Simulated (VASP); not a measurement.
# MoS₂: G0W0 on PBE, by k mesh

MoS₂, sheet, 3 atoms in the cell. PBE, GW; PAW potentials Mo_sv_GW, S_GW (PBE set).

| k mesh | Quasiparticle gap on the mesh (eV) | Gap of the starting point on the mesh (eV) | Quasiparticle gap at the zone centre (eV) | Starting gap at the zone centre (eV) | Correction of the gap between the band edges on the mesh (eV) | Time (s) |
|---|---|---|---|---|---|---|
| 3 × 3 × 1 | 2.36 | 1.69 | 3.53 | 2.83 | 0.67 | 25 |
| 9 × 9 × 1 | 2.40 | 1.73 | 3.59 | 2.84 | 0.67 | 174 |
| 12 × 12 × 1 | 2.37 | 1.73 | 3.56 | 2.84 | 0.64 | 328 |

Limits: the sum over empty states is short: their number is 0.6 times that of the plane waves under the response cutoff; row 1: the gaps are those between levels on the 3 × 3 × 1 mesh, and the dielectric constant is that of this mesh, not the crystal's own; the mesh is coarse, so gaps may be off by 0.1 eV or more; the cell has 9 Å of vacuum and the Coulomb term isn't truncated, so periodic images screen the sheet, and a lone sheet's gap is wider.

## Input of the first row

INCAR.step1:
```
ALGO = Normal
EDIFF = 1E-8
ENCUT = 400
GGA = PE
ISMEAR = 0
LASPH = T
LCHARG = F
LREAL = F
LWAVE = T
NELM = 150
PREC = Accurate
SIGMA = 0.05
```

INCAR.step2, as INCAR.step1 but for:
```
- ALGO = Normal
- NELM = 150
+ ALGO = Exact
+ ISTART = 1
+ LOPTICS = T
+ NBANDS = 112
+ NELM = 1
```

INCAR.step3:
```
ALGO = EVGW0
ENCUT = 400
ENCUTGW = 80
GGA = PE
ISMEAR = 0
ISTART = 1
LASPH = T
LCHARG = F
LREAL = F
LWAVE = F
NBANDS = 112
NBANDSGW = 17
NELMGW = 1
NOMEGA = 96
OMEGAMAX = 20
PREC = Accurate
PRECFOCK = Fast
SIGMA = 0.05
```

KPOINTS:
```
k-points
0
Gamma
  3 3 1
```

POSCAR:
```
MoS2
1.0
    3.1690000000      0.0000000000      0.0000000000
   -1.5845000000     -2.7444345046      0.0000000000
    0.0000000000      0.0000000000    -12.1302960009
Mo S
1 2
Direct
    0.0000000000      1.0000000000      0.5000000000
    0.3333333334      0.6666666666      0.6290280139
    0.3333333334      0.6666666666      0.3709719861
```

Commands (each step's output is kept before the next begins):
```
cat potpaw_PBE.64/Mo_sv_GW/POTCAR potpaw_PBE.64/S_GW/POTCAR > POTCAR
cp INCAR.step1 INCAR
mpirun -np 4 vasp_std > vasp.out
cp INCAR.step2 INCAR
mpirun -np 4 vasp_std > vasp.out
cp INCAR.step3 INCAR
mpirun -np 4 vasp_std > vasp.out
```

Changes of the last row against the first:
```
(all steps)
+ KPAR = 4
(KPOINTS)
-  3 3 1
+  12 12 1
```

VASP 6.6.1 took 25 s on 4 cores (Intel Xeon 6975P-C (Granite Rapids)), a shared host.
